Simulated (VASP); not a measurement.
# InBi: how cutoff and mesh change the relaxed cell, part 2 of 2

Aim: test the relaxed volume of InBi against cutoff and mesh. The starting structure is a measured crystal structure from the Crystallography Open Database. The first relaxation on each setting starts from this cell expanded by 3 % in volume.

VASP 6.6.1.

Results so far: reference 29.20 Å³ an atom; a cutoff of 240 eV 28.59 Å³ an atom; a 4×4×4 mesh 28.99 Å³ an atom.

## (5) Relaxation with a cutoff of 600 eV

Level of this step: PBEsol; plane waves and PAW (Bi_d, In_d) (VASP).

Against step 2 the input has ENCUT = 600. This run starts from the cell of an earlier relaxation, which isn't shown; the restart sets up the plane waves anew.

INCAR

```
SYSTEM = InBi
PREC = Accurate
ENCUT = 600
EDIFF = 1E-06
NELM = 100
ISMEAR = 1
SIGMA = 0.15
LREAL = .FALSE.
ALGO = Normal
GGA = PS
NBANDS = 34
LORBIT = 11
LWAVE = .FALSE.
LCHARG = .FALSE.
KPAR = 4
IBRION = 2
NSW = 50
ISIF = 3
EDIFFG = -0.004
```

POSCAR

```
InBi
1.0
    4.8975463805      0.0000000000      0.0000000000
    0.0000000000      4.8975463805      0.0000000000
    0.0000000000      0.0000000000      4.8688241371
Bi In
2 2
Direct
    0.5000000000      0.0000000000      0.5993239045
    0.0000000000      0.5000000000      0.4006760955
    0.5000000000      0.5000000000      0.0000000000
    0.0000000000      0.0000000000      0.0000000000
```

KPOINTS

```
Automatic mesh
0
Gamma
8 8 8
0 0 0
```

The projector-augmented-wave data sets are Bi_d and In_d (PBE family, release 64).

Started as:

```sh
> mpirun -np 4 vasp_std
```

Log:

```text
[... set-up lines as in an earlier step ...]
 entering main loop
       N       E                     dE             d eps       ncg     rms          rms(c)
DAV:   1     0.627577718942E+03    0.62758E+03   -0.30727E+04  5100   0.238E+03
DAV:   2     0.567996303812E+02   -0.57078E+03   -0.56455E+03  5100   0.572E+02
DAV:   3    -0.113888051323E+02   -0.68188E+02   -0.67445E+02  5880   0.218E+02
DAV:   4    -0.145591761858E+02   -0.31704E+01   -0.31605E+01  6036   0.494E+01
[...]
DAV:   9    -0.146304459116E+02    0.13129E-04   -0.43022E-04  7888   0.169E-01    0.358E-02
DAV:  10    -0.146304422355E+02    0.36761E-05   -0.30045E-05  6512   0.525E-02    0.962E-03
DAV:  11    -0.146304413012E+02    0.93430E-06   -0.26767E-06  4422   0.118E-02
   1 F= -.14630441E+02 E0= -.14630727E+02  d E =-.146304E+02
[... from here on, the cycles between the ionic steps are left out ...]
   2 F= -.14630447E+02 E0= -.14630728E+02  d E =-.609274E-05
   3 F= -.14630446E+02 E0= -.14630726E+02  d E =-.504357E-05
   4 F= -.14630448E+02 E0= -.14630728E+02  d E =-.641350E-05
   5 F= -.14630448E+02 E0= -.14630728E+02  d E =-.684822E-05
   6 F= -.14630448E+02 E0= -.14630729E+02  d E =-.680473E-05
   7 F= -.14630451E+02 E0= -.14630733E+02  d E =-.320791E-05
 trial-energy change:   -0.000003  1 .order   -0.000010   -0.000022    0.000003
 step:   0.3830(harm=  0.6847)  dis= 0.00010  next Energy=   -14.630453 (dE=-0.470E-05)
 reached required accuracy - stopping structural energy minimisation
```

The job ended after 84 s (4 MPI ranks of Intel Xeon 6975P-C (Granite Rapids), shared host; peak memory 1.9 GiB; 5.5 min of CPU time).

OUTCAR, selected parts (step 5):

```text
  Total       -0.0136719     -0.0136719      0.0072933      0.0000000     -0.0000000      0.0000000
  in kB       -0.1875638     -0.1875638      0.1000561      0.0000000     -0.0000000      0.0000000
  external PRESSURE =      -0.0916905 kB  Pullay stress =       0.0000000 kB

 POSITION                                       TOTAL-FORCE (eV/Angst)
 -----------------------------------------------------------------------------------
      2.44838     -0.00000      2.91866         0.000000      0.000000     -0.001391
      4.89676      2.44838      1.95183         0.000000     -0.000000      0.001391
      2.44838      2.44838     -0.00000         0.000000      0.000000      0.000000
      0.00000      4.89676     -0.00000         0.000000      0.000000      0.000000
 -----------------------------------------------------------------------------------
    total drift:                               -0.000000     -0.000000     -0.000000

  FREE ENERGIE OF THE ION-ELECTRON SYSTEM (eV)
  ---------------------------------------------------
  free  energy   TOTEN  =       -14.6304513139 eV

  energy  without entropy=      -14.6312975969  energy(sigma->0) =      -14.63073341

[... 2 parts as in an earlier step ...]

[... 2 further parts left out ...]
[key lines of the parts left out:]
E-fermi :   7.2191
```

With a cutoff of 600 eV the cell ends at 29.196 Å³ an atom, -0.02 % from the reference.

## (6) Relaxation with a 10×10×10 mesh

Against step 2 the input has a 10×10×10 mesh. This run starts from the cell of an earlier relaxation, which isn't shown; the restart sets up the plane waves anew.

INCAR, as its differences from that of step 5:

```diff
@@ -2,3 +2,3 @@
 PREC = Accurate
-ENCUT = 600
+ENCUT = 450
 EDIFF = 1E-06
```

POSCAR

```
InBi
1.0
    4.8830886746      0.0000000000      0.0000000000
    0.0000000000      4.8830886746      0.0000000000
    0.0000000000      0.0000000000      4.9009708089
Bi In
2 2
Direct
    0.5000000000      0.0000000000      0.6037736192
    0.0000000000      0.5000000000      0.3962263808
    0.5000000000      0.5000000000      0.0000000000
    0.0000000000      0.0000000000      0.0000000000
```

KPOINTS

```
Automatic mesh
0
Gamma
10 10 10
0 0 0
```

Started as:

```sh
> mpirun -np 4 vasp_std
```

Log:

```text
[... set-up lines as in an earlier step ...]
 entering main loop
       N       E                     dE             d eps       ncg     rms          rms(c)
DAV:   1     0.580573228082E+03    0.58057E+03   -0.26274E+04  8568   0.197E+03
DAV:   2     0.485712928617E+02   -0.53200E+03   -0.52616E+03  8576   0.511E+02
DAV:   3    -0.119465047498E+02   -0.60518E+02   -0.59996E+02 10036   0.201E+02
DAV:   4    -0.145894714834E+02   -0.26430E+01   -0.26338E+01 10334   0.455E+01
[...]
DAV:   9    -0.146256317138E+02    0.15963E-04   -0.44044E-04 13272   0.173E-01    0.356E-02
DAV:  10    -0.146256281018E+02    0.36120E-05   -0.31192E-05 11088   0.535E-02    0.967E-03
DAV:  11    -0.146256272003E+02    0.90148E-06   -0.26800E-06  7366   0.115E-02
   1 F= -.14625627E+02 E0= -.14625738E+02  d E =-.146256E+02
[...]
N       E                     dE             d eps       ncg     rms          rms(c)
DAV:   1    -0.146257042743E+02   -0.76173E-04   -0.29551E-03 10988   0.595E-01    0.471E-02
DAV:   2    -0.146256497355E+02    0.54539E-04   -0.17300E-04 10548   0.172E-01    0.205E-02
DAV:   3    -0.146256364857E+02    0.13250E-04   -0.48858E-05 11182   0.859E-02    0.533E-03
DAV:   4    -0.146256350860E+02    0.13997E-05   -0.39230E-06  7920   0.185E-02    0.190E-03
DAV:   5    -0.146256347342E+02    0.35187E-06   -0.37325E-07  4576   0.652E-03
   2 F= -.14625635E+02 E0= -.14625746E+02  d E =-.753387E-05
[...]
trial-energy change:   -0.000008  1 .order   -0.000007   -0.000008   -0.000006
 step:   4.0000(harm=  5.4857)  dis= 0.00089  next Energy=   -14.625648 (dE=-0.210E-04)
 reached required accuracy - stopping structural energy minimisation
```

Run time: 40 s. Hardware: 4 MPI ranks; peak memory 1.8 GiB; 2.6 min of CPU time.

OUTCAR, selected parts (step 6):

```text
  Total        0.0130636      0.0130636     -0.0028956      0.0000000     -0.0000000      0.0000000
  in kB        0.1790475      0.1790475     -0.0396871      0.0000000     -0.0000000      0.0000000
  external PRESSURE =       0.1061360 kB  Pullay stress =       0.0000000 kB

 POSITION                                       TOTAL-FORCE (eV/Angst)
 -----------------------------------------------------------------------------------
      2.44198      4.88397      2.95914         0.000000     -0.000000      0.003159
      0.00000      2.44198      1.94157         0.000000      0.000000     -0.003159
      2.44198      2.44198      0.00000        -0.000000      0.000000      0.000000
      0.00000      4.88397      0.00000         0.000000     -0.000000      0.000000
 -----------------------------------------------------------------------------------
    total drift:                                0.000000      0.000000     -0.000000

  FREE ENERGIE OF THE ION-ELECTRON SYSTEM (eV)
  ---------------------------------------------------
  free  energy   TOTEN  =       -14.6256347342 eV

  energy  without entropy=      -14.6259689829  energy(sigma->0) =      -14.62574615

[... 1 part as in an earlier step ...]

[... 3 further parts left out ...]
[key lines of the parts left out:]
E-fermi :   7.1521
```

With a 10×10×10 mesh the cell ends at 29.224 Å³ an atom, +0.08 % from the reference, a by -0.2 % and c by +0.5 %.

## (7) All runs side by side

```tsv
run	volume (Å³/atom)	change (%)	pressure left (GPa)	core minutes
reference	29.201	-	0.01	10.2
a cutoff of 240 eV	28.589	-2.09	0.0	6.53
a 4×4×4 mesh	28.991	-0.72	0.0	3.81
a cutoff of 600 eV	29.196	-0.02	-0.01	20.3
a 10×10×10 mesh	29.224	0.08	0.01	15.3
```

Core minutes are wall time times ranks, summed over the relaxations behind a row (those for a bulk modulus apart), on shared hosts.

## (8) What came out

| Quantity | Value |
| --- | --- |
| volume of the reference | 29.20 Å³/atom |
| volume against the reference, a cutoff of 240 eV | -2.09 % |
| volume against the reference, a 4×4×4 mesh | -0.72 % |
| volume against the reference, a cutoff of 600 eV | -0.02 % |
| volume against the reference, a 10×10×10 mesh | +0.08 % |

The volume moves most with a cutoff of 240 eV: -2.09 %, a by -0.3 % and c by -1.4 % against the reference (450 eV, 8×8×8 mesh). On finer settings it changes by -0.02 % with a cutoff of 600 eV and +0.08 % with a 10×10×10 mesh. The axes move most with a 4×4×4 mesh: a by +1.7 % and c by -4.0 %, which partly cancels in the volume. A cell that shrinks at the lower cutoff is the usual mark of Pulay stress, the error that a plane-wave basis makes when it is kept while the volume changes. Further runs on this material are not shown.

[Lines on the potential files, build, host, timing and source positions are cut from VASP's logs without a mark.]

[Logs are printed without paths, hosts, clocks, repeated set-up lines and the standing remarks that a program may print on its own settings, such as how far it seeks lower states.]

[Hosts, paths, dates, database ids (printed as entryN), source tags and the programs' standing remarks are cut or masked in the printed files.]
